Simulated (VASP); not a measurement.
# LuZn in VASP: a series of runs, part 2 of 2

VASP 6.6.1.

## 4. Single point, r2SCAN+D3(BJ)

File POSCAR:

```
LuZn
1.0
    3.4910000000     -0.0087275000      0.0000000000
   -0.0087275000      3.4910000000      0.0000000000
    0.0000000000      0.0000000000      3.4910000000
Lu Zn
1 1
Direct
    0.0000000000      0.0000000000      0.0000000000
    0.5000000000      0.5000000000      0.5000000000
```

File INCAR.step1:

```
SYSTEM = LuZn
PREC = Accurate ; ENCUT = 520
ISMEAR = -1 ; SIGMA = 0.3
LREAL = .False. ; LASPH = .True.
NELM = 80 ; NBANDS = 26
GGA = PE ; ALGO = Normal
EDIFF = 1E-4 ; LWAVE = .True.
LCHARG = .False.
```

File INCAR.step2:

```
SYSTEM = LuZn
PREC = Accurate ; ENCUT = 520
EDIFF = 1E-7 ; ISMEAR = -1
SIGMA = 0.3 ; LREAL = .False.
LASPH = .True. ; NELM = 80
ALGO = Normal ; ISIF = 2
LWAVE = .False. ; LCHARG = .False.
METAGGA = R2SCAN ; LMIXTAU = .True.
IVDW = 12 ; VDW_S6 = 1.0
VDW_S8 = 0.78981345 ; VDW_A1 = 0.49484001
VDW_A2 = 5.73083694 ; NBANDS = 26
ISTART = 1
```

File KPOINTS:

```
regular mesh
0
Gamma
  10 10 10
  0 0 0
```

Potentials or basis: VASP PAW PBE potentials, release 64 (Lu, Zn).

Launch:

```console
$ cat potpaw_PBE.64/Lu/POTCAR potpaw_PBE.64/Zn/POTCAR > POTCAR
$ cp INCAR.step1 INCAR
$ mpirun -np 1 vasp_std > vasp.out
$ cp INCAR.step2 INCAR
$ mpirun -np 1 vasp_std > vasp.out
```

OUTCAR:

```text
SYSTEM = LuZn
   PREC = Accurate
   ENCUT = 520
   EDIFF = 1E-7
   ISMEAR = -1
   LREAL = .False.
   LASPH = .True.
   NELM = 80
   ISIF = 2
   METAGGA = R2SCAN
   IVDW = 12
   ISTART = 1
 IVDW          = 12

 ion  position               nearest neighbor table
   1  0.000  0.000  0.000-   2 3.02   2 3.02   2 3.02   2 3.02   2 3.03   2 3.03   2 3.03   2 3.03

   2  0.500  0.500  0.500-   1 3.02   1 3.02   1 3.02   1 3.02   1 3.03   1 3.03   1 3.03   1 3.03

  LATTYP: Found a base centered orthorhombic cell.
 ALAT       =     4.9246769974
 B/A-ratio  =     1.0050125313
 C/A-ratio  =     0.7088789786

  Lattice vectors:

 A1 = (   3.4910000000,  -0.0087275000,   0.0000000000)
 A2 = (  -0.0087275000,   3.4910000000,   0.0000000000)
 A3 = (   0.0000000000,   0.0000000000,   3.4910000000)

Analysis of symmetry for initial positions (statically):
=====================================================================
 Subroutine PRICEL returns:
 Original cell was already a primitive cell.

 Routine SETGRP: Setting up the symmetry group for a
 base centered orthorhombic supercell.

 Subroutine GETGRP returns: Found  8 space group operations
 (whereof  8 operations were pure point group operations)
 out of a pool of  8 trial point group operations.

The static configuration has the point symmetry D_2h.

Analysis of symmetry for dynamics (positions and initial velocities):
=====================================================================
 Subroutine PRICEL returns:
 Original cell was already a primitive cell.

 Routine SETGRP: Setting up the symmetry group for a
 base centered orthorhombic supercell.

 Subroutine GETGRP returns: Found  8 space group operations
 (whereof  8 operations were pure point group operations)
 out of a pool of  8 trial point group operations.

The dynamic configuration has the point symmetry D_2h.

 Subroutine INISYM returns: Found  8 space group operations
[... 112 lines left out ...]
   ISMEAR =    -1;   SIGMA  =   0.30  broadening in eV -4-tet -1-fermi 0-gaus
   EFERMI_NEDOS =   21; number of points for ismear=-14 and -15
   IALGO  =     38    algorithm
   IMIX   =      4    mixing-type and parameters
     AMIX     =   0.40;   BMIX     =  1.00
     AMIX_MAG =   1.60;   BMIX_MAG =  1.00
  volume/ion in A,a.u.               =      21.27       143.55
  Fermi-wavevector in a.u.,A,eV,Ry     =   1.562643  2.952967 33.223433  2.441853
  Thomas-Fermi vector in A             =   2.665531
   LORBIT       =      0    0 simple, 1 ext, 2 COOP (PROOUT), +10 PAW based schemes
   METAGGA = R2SCAN    functional components
   LHFCALC =     F    Hartree Fock is set to
   AEXX    =    0.0000 exact exchange contribution
   IVDW    =    12    specifies the selected vdW correction
   LEPSILON=     F    determine dielectric tensor
   LRPA    =     F    only Hartree local field effects (RPA)
 non-spin polarized calculation
  energy-cutoff  :      520.00
  volume of cell :       42.54
 maximum number of plane-waves:      1181
 NGX is ok and might be reduce to    28
   NGX = 13   NGY = 13   NGZ = 13

 number of electron      37.0000012 magnetization

 Free energy of the ion-electron system (eV)
  ---------------------------------------------------
  ext. energy  EPLUGINS =         0.00000000
  ---------------------------------------------------
  free energy    TOTEN  =       -47.91683866 eV

  energy without entropy =      -47.57042647  energy(sigma->0) =      -47.74363256

 E-fermi :   2.5935     XC(G=0): -12.2070

 val. band max:        2.5877045915   @ k =   0.2000   0.2000   0.2000
 cond. band min:       2.5977998757   @ k =   0.2000   0.2000   0.2000
 fundamental gap:      0.0100952842
 Fermi energy:         2.5935144057

 k-point     1 :       0.0000    0.0000    0.0000
  band No.  band energies     occupation
      1     -55.5240      2.00000
      2     -25.4277      2.00000
      3     -25.4271      2.00000
      4     -25.4266      2.00000
      5      -5.7094      2.00000
      6      -4.9664      2.00000
[... 685 lines left out ...]
     25      11.6035      0.00000
     26      12.3562      0.00000

 [... further k-points ...]

------------------------ aborting loop because EDIFF is reached ----------------------------------------

 Edisp (eV)   -0.36296

 E8    (eV) :    -0.1407

  FORCE on cell =-STRESS in cart. coord.  units (eV):
  Direction    XX          YY          ZZ          XY          YZ          ZX
  --------------------------------------------------------------------------------------
  -------------------------------------------------------------------------------------
  Total      -0.72949    -0.72949    -0.72880     0.07631     0.00000     0.00000
  in kB     -27.47144   -27.47144   -27.44559     2.87390     0.00000     0.00000
  external pressure =      -27.46 kB  Pullay stress =        0.00 kB

 VOLUME and BASIS-vectors are now :
 -----------------------------------------------------------------------------
  energy-cutoff  :      520.00
  volume of cell :       42.54
      direct lattice vectors                 reciprocal lattice vectors
     3.491000000 -0.008727500  0.000000000     0.286452664  0.000716132  0.000000000
    -0.008727500  3.491000000  0.000000000     0.000716132  0.286452664  0.000000000
     0.000000000  0.000000000  3.491000000     0.000000000  0.000000000  0.286450874

 POSITION                                       TOTAL-FORCE (eV/Angst)
 -----------------------------------------------------------------------------------
      0.00000      0.00000      0.00000         0.000000      0.000000      0.000000
      1.74114      1.74114      1.74550        -0.000000      0.000000      0.000000
 -----------------------------------------------------------------------------------
    total drift:                               -0.000000      0.000000      0.000000

  FREE ENERGIE OF THE ION-ELECTRON SYSTEM (eV)
  ---------------------------------------------------
  free  energy   TOTEN  =       -48.2798029382 eV

  energy  without entropy=      -47.9333907495  energy(sigma->0) =      -48.10659684
```

OUTCAR.step1:

```text
SYSTEM = LuZn
   PREC = Accurate
   ENCUT = 520
   ISMEAR = -1
   LREAL = .False.
   LASPH = .True.
[... 920 lines left out ...]
      0.00000      0.00000      0.00000         0.000000      0.000000      0.000000
      1.74114      1.74114      1.74550        -0.000000      0.000000      0.000000
 -----------------------------------------------------------------------------------
    total drift:                               -0.000000      0.000000      0.000000

  FREE ENERGIE OF THE ION-ELECTRON SYSTEM (eV)
  ---------------------------------------------------
  free  energy   TOTEN  =        -6.5145247700 eV

  energy  without entropy=       -6.1249053453  energy(sigma->0) =       -6.31971506
```

OSZICAR.step1:

```text
N       E                     dE             d eps       ncg     rms          rms(c)
DAV:   1     0.176246760583E+03    0.17625E+03   -0.15498E+04 12572   0.461E+03
DAV:   2     0.823745316916E+01   -0.16801E+03   -0.16320E+03 10152   0.441E+02
DAV:   3    -0.626827627945E+01   -0.14506E+02   -0.14322E+02 10744   0.104E+02
DAV:   4    -0.677789837207E+01   -0.50962E+00   -0.50660E+00 13510   0.174E+01
DAV:   5    -0.678670976271E+01   -0.88114E-02   -0.87976E-02 11620   0.227E+00    0.489E+00
DAV:   6    -0.655018529172E+01    0.23652E+00   -0.10888E+00 12620   0.170E+01    0.277E+00
DAV:   7    -0.652398985851E+01    0.26195E-01   -0.15397E-01 12198   0.605E+00    0.113E+00
DAV:   8    -0.651489941883E+01    0.90904E-02   -0.22270E-02 13838   0.153E+00    0.156E-01
DAV:   9    -0.651447124075E+01    0.42818E-03   -0.14013E-03 14936   0.621E-01    0.818E-02
DAV:  10    -0.651452477002E+01   -0.53529E-04   -0.27769E-04 10214   0.198E-01
   1 F= -.65145248E+01 E0= -.63197151E+01  d E =-.389619E+00
```

Wall time 26 min (1 thread of Intel Xeon 8259CL, shared host); peak memory 0.36 GiB.

What came out:

```yaml
Free_energy: -48.2798 eV
Pressure: -2.7 GPa
Band_gap_on_the_k_mesh: zero (an odd number of electrons rules out a gap without spin polarisation)
Dispersion_energy_per_atom: -0.181 eV
```

Levels at points of the mesh, in eV from the Fermi level:
```tsv
k point	band 17	band 18	band 19	band 20	band 21	band 22
(0.00, 0.00, 0.00)	-5.31	0.25	0.25	5.05	5.05	5.06
(0.50, 0.00, 0.00)	-4.63	-4.39	0.83	1.86	1.86	5.47
(0.50, 0.50, 0.00)	-4.19	-0.71	-0.65	-0.01	3.52	3.53
(0.00, 0.00, 0.50)	-4.63	-4.39	0.83	1.84	1.89	5.47
(0.50, 0.00, 0.50)	-4.19	-0.68	-0.68	-0.01	3.52	3.52
(0.50, 0.50, 0.50)	-2.07	-2.06	-2.05	-0.01	5.15	5.19
```

Caveat: so wide a smearing shifts energies and pressures; the PAW data sets were made with another functional, which shifts forces and pressure a little; spin-orbit coupling is left out, which moves the levels of the heavy elements.

## 5. Single point, r2SCAN+D3(BJ)

File POSCAR:

```
LuZn
1.0
    3.4910000000      0.0087275000      0.0000000000
    0.0087275000      3.4910000000      0.0000000000
    0.0000000000      0.0000000000      3.4910000000
Lu Zn
1 1
Direct
    0.0000000000      0.0000000000      0.0000000000
    0.5000000000      0.5000000000      0.5000000000
```

File INCAR.step1:

```
ALGO = Normal
EDIFF = 1E-4
ENCUT = 520
GGA = PE
ISMEAR = -1
LASPH = True
LCHARG = False
LREAL = False
LWAVE = True
NBANDS = 26
NELM = 60
PREC = Accurate
SIGMA = 0.3
```

File INCAR.step2:

```
ALGO = Normal
EDIFF = 1E-7
ENCUT = 520
ISIF = 2
ISMEAR = -1
ISTART = 1
IVDW = 12
LASPH = True
LCHARG = False
LMIXTAU = True
LREAL = False
LWAVE = False
METAGGA = R2SCAN
NBANDS = 26
NELM = 60
PREC = Accurate
SIGMA = 0.3
VDW_A1 = 0.49484001
VDW_A2 = 5.73083694
VDW_S6 = 1.0
VDW_S8 = 0.78981345
```

File KPOINTS:

```
k-points
0
Gamma
  10 10 10
```

Launch:

```console
$ cat potpaw_PBE.64/Lu/POTCAR potpaw_PBE.64/Zn/POTCAR > POTCAR
$ cp INCAR.step1 INCAR
$ mpirun -np 1 vasp_std > vasp.out
$ cp INCAR.step2 INCAR
$ mpirun -np 1 vasp_std > vasp.out
```

It took 24 min on 1 thread of Intel Xeon 8259CL, shared host; peak memory 0.36 GiB.

The run converged. Its results:

```yaml
Free_energy: -48.2798 eV
Pressure: -2.7 GPa
Band_gap_on_the_k_mesh: zero (an odd number of electrons rules out a gap without spin polarisation)
Dispersion_energy_per_atom: -0.181 eV
```

Stress tensor (GPa, compression positive):
```
-2.75 -0.29  0.00
-0.29 -2.75  0.00
 0.00  0.00 -2.74
```

Levels at points of the mesh, in eV from the Fermi level:
```csv
k point,band 16,band 17,band 18,band 19,band 20,band 21,band 22,band 23
"(0.00, 0.00, 0.00)",-5.33,-5.31,0.25,0.25,5.05,5.05,5.06,5.30
"(0.50, 0.00, 0.00)",-5.29,-4.63,-4.39,0.83,1.86,1.86,5.47,6.65
"(0.50, 0.50, 0.00)",-5.29,-4.19,-0.71,-0.65,-0.01,3.52,3.53,6.83
"(0.00, 0.00, 0.50)",-5.29,-4.63,-4.39,0.83,1.84,1.89,5.47,6.65
"(0.50, 0.00, 0.50)",-5.29,-4.19,-0.68,-0.68,-0.01,3.52,3.52,6.83
"(0.50, 0.50, 0.50)",-5.30,-2.07,-2.06,-2.05,-0.01,5.15,5.19,5.23
```

Caveat: so wide a smearing shifts energies and pressures; the PAW data sets were made with another functional, which shifts forces and pressure a little; spin-orbit coupling is left out, which moves the levels of the heavy elements.

## 6. The runs side by side

```csv
cell,gap on the mesh (eV),pressure (GPa)
"a = 3.491 Å, 2 atoms",none,-2.7
"a = 3.491 Å, angles 90.0, 90.0, 90.6°, 2 atoms",none,-2.7
"a = 3.491 Å, angles 90.0, 90.0, 90.3°, 2 atoms",none,-2.7
"a = 3.491 Å, angles 90.0, 90.0, 89.7°, 2 atoms",none,-2.7
```

Alike in all rows: task single point; level r2SCAN+D3(BJ); potentials or basis VASP PAW PBE potentials, release 64 (Lu, Zn); no spin polarisation; k mesh 10 × 10 × 10; cutoff (eV) 520; smearing fermi-dirac 0.3 eV.

Caveats: so wide a smearing shifts energies and pressures; the PAW data sets were made with another functional, which shifts forces and pressure a little; spin-orbit coupling is left out, which moves the levels of the heavy elements.

Absolute energies hang on the potentials; compare differences alone.
